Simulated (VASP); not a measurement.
# SmNiC2 (Amm2) in VASP: band structure with LAK

Aim: the band structure of SmNiC2 with LAK.

Program: VASP 6.6.1. These are calculated values, not measurements. Logs are shortened: lines on timing, memory, paths and dates and some standing lists are left out, and cuts for length are marked.

### Step 1. Starting point

Symmetry: Amm2, No. 38, orthorhombic system. The conventional cell has a = 3.755 Å, b = 4.500 Å, c = 6.050 Å, α = 90.00°, β = 90.00°, γ = 90.00°. Sm (site symmetry mm2) has 8 C at 2.70 to 2.73 Å and 6 Ni at 3.01 Å as nearest neighbours. Ni (site symmetry mm2) has 4 C at 1.95 to 1.99 Å as nearest neighbours. C (site symmetry m) is surrounded by 1 C at 1.36 Å.

The cell is a database's computed one.

### Step 2. Band structure, LAK, collinear spin, ferromagnetic start

Input file INCAR:

```
SYSTEM = SmNiC2
  PREC = Accurate
  ENCUT = 520
  EDIFF = 1E-7
  ISMEAR = -1
  SIGMA = 0.05
  LREAL = .False.
  LASPH = .True.
  NELM = 120
  ALGO = Normal
  ISIF = 2
  LWAVE = .False.
  LCHARG = .False.
  ISPIN = 2
  MAGMOM = 5 1 0 0
  LORBIT = 11
  LMAXMIX = 6
  METAGGA = LAK
  LMIXTAU = .True.
```

Input file KPOINTS:

```
Automatic mesh
0
Gamma
  5 5 5
  0 0 0
```

Input file POSCAR:

```
SmNiC2
1.0
    3.7546733400      0.0000000000      0.0000000000
    0.0000000000      2.2501404000      3.0249769100
    0.0000000000     -2.2501404000      3.0249769100
Sm Ni C
1 1 2
Direct
    0.0000000000      0.0004010700      0.0004010700
    0.5000000000      0.6113575600      0.6113575600
    0.5000000000      0.1501371400      0.4531042400
    0.5000000000      0.4531042400      0.1501371400
```

Input file KPOINTS_OPT:

```
path GXSRAZGYX1A1TY,ZT
15
line-mode
reciprocal
 0.0000000000  0.0000000000  0.0000000000  G
 0.0000000000  0.3883295981 -0.3883295981  X

 0.0000000000  0.3883295981 -0.3883295981  X
 0.0000000000  0.0000000000 -0.5000000000  S

 0.0000000000  0.0000000000 -0.5000000000  S
-0.5000000000  0.0000000000 -0.5000000000  R

-0.5000000000  0.0000000000 -0.5000000000  R
-0.5000000000  0.3883295981 -0.3883295981  A

-0.5000000000  0.3883295981 -0.3883295981  A
-0.5000000000  0.0000000000  0.0000000000  Z

-0.5000000000  0.0000000000  0.0000000000  Z
 0.0000000000  0.0000000000  0.0000000000  G

 0.0000000000  0.0000000000  0.0000000000  G
 0.0000000000 -0.5000000000 -0.5000000000  Y

 0.0000000000 -0.5000000000 -0.5000000000  Y
 0.0000000000 -0.3883295981 -0.6116704019  X1

 0.0000000000 -0.3883295981 -0.6116704019  X1
-0.5000000000 -0.3883295981 -0.6116704019  A1

-0.5000000000 -0.3883295981 -0.6116704019  A1
-0.5000000000 -0.5000000000 -0.5000000000  T

-0.5000000000 -0.5000000000 -0.5000000000  T
 0.0000000000 -0.5000000000 -0.5000000000  Y

-0.5000000000  0.0000000000  0.0000000000  Z
-0.5000000000 -0.5000000000 -0.5000000000  T
```

Potentials or basis: VASP PAW PBE potentials, release 64 (Sm, Ni, C).

Launch:

```
$ cat potpaw_PBE.64/Sm/POTCAR potpaw_PBE.64/Ni/POTCAR potpaw_PBE.64/C/POTCAR > POTCAR
$ mpirun -np 1 vasp_std > vasp.out
```

OUTCAR:

```text
SYSTEM = SmNiC2
   PREC = Accurate
   ENCUT = 520
   EDIFF = 1E-7
   ISMEAR = -1
   LREAL = .False.
   LASPH = .True.
   NELM = 120
   ISIF = 2
   ISPIN = 2
   LORBIT = 11
   METAGGA = LAK

 ion  position               nearest neighbor table
   1  0.000  0.000  0.000-   3 2.70   4 2.70   3 2.70   4 2.70   3 2.73   4 2.73   3 2.73   4 2.73
                             2 3.01   2 3.01   2 3.01   2 3.01   2 3.01   2 3.01
   2  0.500  0.611  0.611-   3 1.95   4 1.95   3 1.99   4 1.99   1 3.01   1 3.01   1 3.01   1 3.01
                             1 3.01   1 3.01
   3  0.500  0.150  0.453-   4 1.36   2 1.95   2 1.99   1 2.70   1 2.70   1 2.73   1 2.73
   4  0.500  0.453  0.150-   3 1.36   2 1.95   2 1.99   1 2.70   1 2.70   1 2.73   1 2.73

  LATTYP: Found a base centered orthorhombic cell.
 ALAT       =     4.5002808000
 B/A-ratio  =     1.3443502948
 C/A-ratio  =     0.8343197918

  Lattice vectors:

 A1 = (   0.0000000000,   2.2501404000,  -3.0249769100)
 A2 = (   0.0000000000,   2.2501404000,   3.0249769100)
 A3 = (   3.7546733400,   0.0000000000,   0.0000000000)

Analysis of symmetry for initial positions (statically):
=====================================================================
 Subroutine PRICEL returns:
 Original cell was already a primitive cell.

 Routine SETGRP: Setting up the symmetry group for a
 base centered orthorhombic supercell.

 Subroutine GETGRP returns: Found  4 space group operations
 (whereof  4 operations were pure point group operations)
 out of a pool of  8 trial point group operations.

The static configuration has the point symmetry C_2v.

Analysis of symmetry for dynamics (positions and initial velocities):
=====================================================================
 Subroutine PRICEL returns:
 Original cell was already a primitive cell.

 Routine SETGRP: Setting up the symmetry group for a
 base centered orthorhombic supercell.

 Subroutine GETGRP returns: Found  4 space group operations
 (whereof  4 operations were pure point group operations)
 out of a pool of  8 trial point group operations.

The dynamic configuration has the point symmetry C_2v.

Analysis of structural, dynamic, and magnetic symmetry:
=====================================================================
 Subroutine PRICEL returns:
 Original cell was already a primitive cell.

 Routine SETGRP: Setting up the symmetry group for a
 base centered orthorhombic supercell.

 Subroutine GETGRP returns: Found  4 space group operations
 (whereof  4 operations were pure point group operations)
 out of a pool of  8 trial point group operations.

The overall configuration has the point symmetry C_2v.

 Subroutine INISYM returns: Found  4 space group operations
 (whereof  4 operations are pure point group operations),
 and found     1 'primitive' translations

----------------------------------------------------------------------------------------

                                     Primitive cell

  volume of cell :      51.1133

  direct lattice vectors                    reciprocal lattice vectors
     3.754673340  0.000000000  0.000000000     0.266334754  0.000000000  0.000000000
     0.000000000  2.250140400  3.024976910     0.000000000  0.222208356  0.165290518
     0.000000000 -2.250140400  3.024976910     0.000000000 -0.222208356  0.165290518

  length of vectors
     3.754673340  3.770095108  3.770095108     0.266334754  0.276943151  0.276943151

  position of ions in fractional coordinates (direct lattice)
     0.000000000  0.000401070  0.000401070
     0.500000000  0.611357560  0.611357560
     0.500000000  0.150137140  0.453104240
     0.500000000  0.453104240  0.150137140

  ion indices of the primitive-cell ions
   primitive index   ion index
                 1           1
                 2           2
                 3           3
                 4           4

----------------------------------------------------------------------------------------

 KPOINTS: Automatic mesh

Automatic generation of k-mesh.
 Grid dimensions read from file:
 generate k-points for:    5    5    5
[... 22 lines left out ...]
  0.200000  0.000000  0.000000      2.000000
  0.400000  0.000000  0.000000      2.000000
  0.000000  0.200000  0.000000      4.000000
  0.200000  0.200000  0.000000      8.000000
  0.400000  0.200000  0.000000      8.000000
[... 16 lines left out ...]
  0.200000  0.400000  0.400000      4.000000
  0.400000  0.400000  0.400000      4.000000
 [... further k-points ...]
   k-points           NKPTS =     27   k-points in BZ     NKDIM =     27   number of bands    NBANDS=     24
   number of dos      NEDOS =    301   number of ions     NIONS =      4
   total plane-waves  NPLWV =  21952
   dimension x,y,z NGX =    28 NGY =   28 NGZ =   28
   dimension x,y,z NGXF=    56 NGYF=   56 NGZF=   56
   ions per type =               1   1   2
   NGX,Y,Z   is equivalent  to a cutoff of  12.40, 12.35, 12.35 a.u.
   NGXF,Y,Z  is equivalent  to a cutoff of  24.80, 24.69, 24.69 a.u.
 SYSTEM =  SmNiC2
   PREC   = accura    normal or accurate (medium, high low for compatibility)
   ISTART =      0    job   : 0-new  1-cont  2-samecut
   ICHARG =      2    charge: 1-file 2-atom 10-const
   ISPIN  =      2    spin polarized calculation?
   LNONCOLLINEAR =      F non collinear calculations
   LSORBIT =      F    spin-orbit coupling
   LASPH  =      T    aspherical Exc in radial PAW
   ENCUT  =  520.0 eV  38.22 Ry    6.18 a.u.   6.98  7.01  7.01*2*pi/ulx,y,z
   NELM   =    120;   NELMIN=  2; NELMDL= -5     # of ELM steps
   EDIFF  = 0.1E-06   stopping-criterion for ELM
   LREAL  =      F    real-space projection
   EDIFFG = 0.1E-05   stopping-criterion for IOM
   NSW    =      0    number of steps for IOM
   IBRION =     -1    ionic relax: 0-MD 1-quasi-New 2-CG
   NFREE  =      0    steps in history (QN), initial steepest desc. (CG)
   ISIF   =      2    stress and relaxation
   ISYM   =      2    0-nonsym 1-usesym 2-fastsym
   POTIM  = 0.5000    time-step for ionic-motion
   TEBEG  =    0.0;   TEEND  =   0.0 temperature during run
   PSTRESS=    0.0 pullay stress
   NELECT =      34.0000    total number of electrons
   NUPDOWN=      -1.0000    fix difference up-down
   EMIN   =  10.00;   EMAX   =-10.00  energy-range for DOS
   EFERMI =   0.00;   METHOD = LEGACY
   ISMEAR =    -1;   SIGMA  =   0.05  broadening in eV -4-tet -1-fermi 0-gaus
   EFERMI_NEDOS =   21; number of points for ismear=-14 and -15
   IALGO  =     38    algorithm
   IMIX   =      4    mixing-type and parameters
     AMIX     =   0.40;   BMIX     =  1.00
     AMIX_MAG =   1.60;   BMIX_MAG =  1.00
  volume/ion in A,a.u.               =      12.78        86.23
  Fermi-wavevector in a.u.,A,eV,Ry     =   1.429080  2.700570 27.786763  2.042269
  Thomas-Fermi vector in A             =   2.549072
   LORBIT       =     11    0 simple, 1 ext, 2 COOP (PROOUT), +10 PAW based schemes
   METAGGA = LAK    functional components
   LHFCALC =     F    Hartree Fock is set to
   AEXX    =    0.0000 exact exchange contribution
   IVDW    =     0    specifies the selected vdW correction
   LEPSILON=     F    determine dielectric tensor
   LRPA    =     F    only Hartree local field effects (RPA)
 spin polarized calculation
  energy-cutoff  :      520.00
  volume of cell :       51.11
 maximum number of plane-waves:      1391
 NGX is ok and might be reduce to    28
   NGX = 13   NGY = 15   NGZ = 15

 number of electron      34.0000003 magnetization       5.7755750

 Free energy of the ion-electron system (eV)
  ---------------------------------------------------
  ext. energy  EPLUGINS =         0.00000000
  ---------------------------------------------------
  free energy    TOTEN  =        27.23519981 eV

  energy without entropy =       27.27228735  energy(sigma->0) =       27.25374358

 E-fermi :   6.6140     XC(G=0): -12.3862

 val. band max:        6.6048548336   @ k =   0.0000   0.4000   0.2000
 cond. band min:       6.6159653086   @ k =   0.4000   0.4000   0.2000
 fundamental gap:      0.0111104750
 Fermi energy:         6.6140499531

 spin component 1

 k-point     1 :       0.0000    0.0000    0.0000
  band No.  band energies     occupation
      1     -35.3396      1.00000
      2     -13.9948      1.00000
      3     -13.9639      1.00000
      4     -13.9068      1.00000
      5     -10.2422      1.00000
      6      -2.2082      1.00000
[... 637 lines left out ...]
     23       8.7629      0.00000
     24      11.0013      0.00000

 [... further k-points ...]

 spin component 2

 k-point     1 :       0.0000    0.0000    0.0000
  band No.  band energies     occupation
      1     -31.6712      1.00000
      2     -11.9362      1.00000
      3     -11.5365      1.00000
      4     -11.5195      1.00000
      5     -10.0761      1.00000
      6      -2.1446      1.00000
[... 637 lines left out ...]
     23      11.9958      0.00000
     24      12.4659      0.00000

 [... further k-points ...]

------------------------ aborting loop because EDIFF is reached ----------------------------------------

  FORCE on cell =-STRESS in cart. coord.  units (eV):
  Direction    XX          YY          ZZ          XY          YZ          ZX
  --------------------------------------------------------------------------------------
  -------------------------------------------------------------------------------------
  Total        2.8778171      2.4412606      3.4418901      0.0000000      0.0000000      0.0000000
  in kB       90.2069364     76.5228070    107.8881493      0.0000000      0.0000000      0.0000000
  external PRESSURE =      91.5392976 kB  Pullay stress =       0.0000000 kB

 VOLUME and BASIS-vectors are now :
 -----------------------------------------------------------------------------
  energy-cutoff  :      520.00
  volume of cell :       51.11
      direct lattice vectors                 reciprocal lattice vectors
     3.754673340  0.000000000  0.000000000     0.266334754  0.000000000  0.000000000
     0.000000000  2.250140400  3.024976910     0.000000000  0.222208356  0.165290518
     0.000000000 -2.250140400  3.024976910     0.000000000 -0.222208356  0.165290518

 POSITION                                       TOTAL-FORCE (eV/Angst)
 -----------------------------------------------------------------------------------
      0.00000      0.00000      0.00243         0.000000     -0.000000     -0.203421
      1.87734      0.00000      3.69869         0.000000     -0.000000     -0.287802
      1.87734     -0.68172      1.82479         0.000000      0.927761      0.245611
      1.87734      0.68172      1.82479         0.000000     -0.927761      0.245611
 -----------------------------------------------------------------------------------
    total drift:                                0.000000     -0.000001      0.019734

  FREE ENERGIE OF THE ION-ELECTRON SYSTEM (eV)
  ---------------------------------------------------
  free  energy   TOTEN  =        27.2351998147 eV

  energy  without entropy=       27.2722873522  energy(sigma->0) =       27.25374358

 total charge

# of ion       s       p       d       f       tot
--------------------------------------------------
    1        2.045   5.770   0.481   5.394  13.690
    2        0.548   0.717   8.421   0.000   9.686
    3        0.910   1.588   0.000   0.000   2.498
    4        0.910   1.588   0.000   0.000   2.498
--------------------------------------------------
tot          4.413   9.663   8.902   5.394  28.373

 magnetization (x)

# of ion       s       p       d       f       tot
--------------------------------------------------
    1       -0.032  -0.190   0.108   5.329   5.215
    2       -0.002   0.033  -0.062   0.000  -0.032
    3       -0.007  -0.007   0.000   0.000  -0.013
    4       -0.007  -0.007   0.000   0.000  -0.013
--------------------------------------------------
tot         -0.048  -0.170   0.045   5.329   5.157
```

Run time: 22 min. Hardware: 1 thread of Intel Xeon Platinum 8488C (Sapphire Rapids), shared host; peak memory 0.29 GiB.

Results:

```
Free energy                                           : 27.2352 eV
Pressure                                              : 9.2 GPa
Largest force                                         : 0.960 eV/Å
Band gap along the path                               : none (metal or under the smearing width)
Net moment                                            : 5.78 μB per cell
Site moments                                          : Sm +5.21; Ni -0.03; C -0.01 μB
Valence electrons inside the program's atomic spheres : Sm 13.69; Ni 9.69; C 2.50
```

Forces in eV/Å, atoms in the order of the input:
```
Sm   0.000  0.000 -0.203
Ni   0.000  0.000 -0.288
C    0.000  0.928  0.246
C    0.000 -0.928  0.246
```

Stress tensor (GPa, compression positive):
```
 9.02  0.00  0.00
 0.00  7.65  0.00
 0.00  0.00 10.79
```

Caveat: the magnetic or orbital state may not be the lowest; the PAW data sets were made with another functional, which shifts forces and pressure a little; spin-orbit coupling is left out, which moves the levels of the heavy elements; without U or exact exchange the f levels are misplaced, which can shift volumes. The state reached can hang on the start; a lower one may exist.
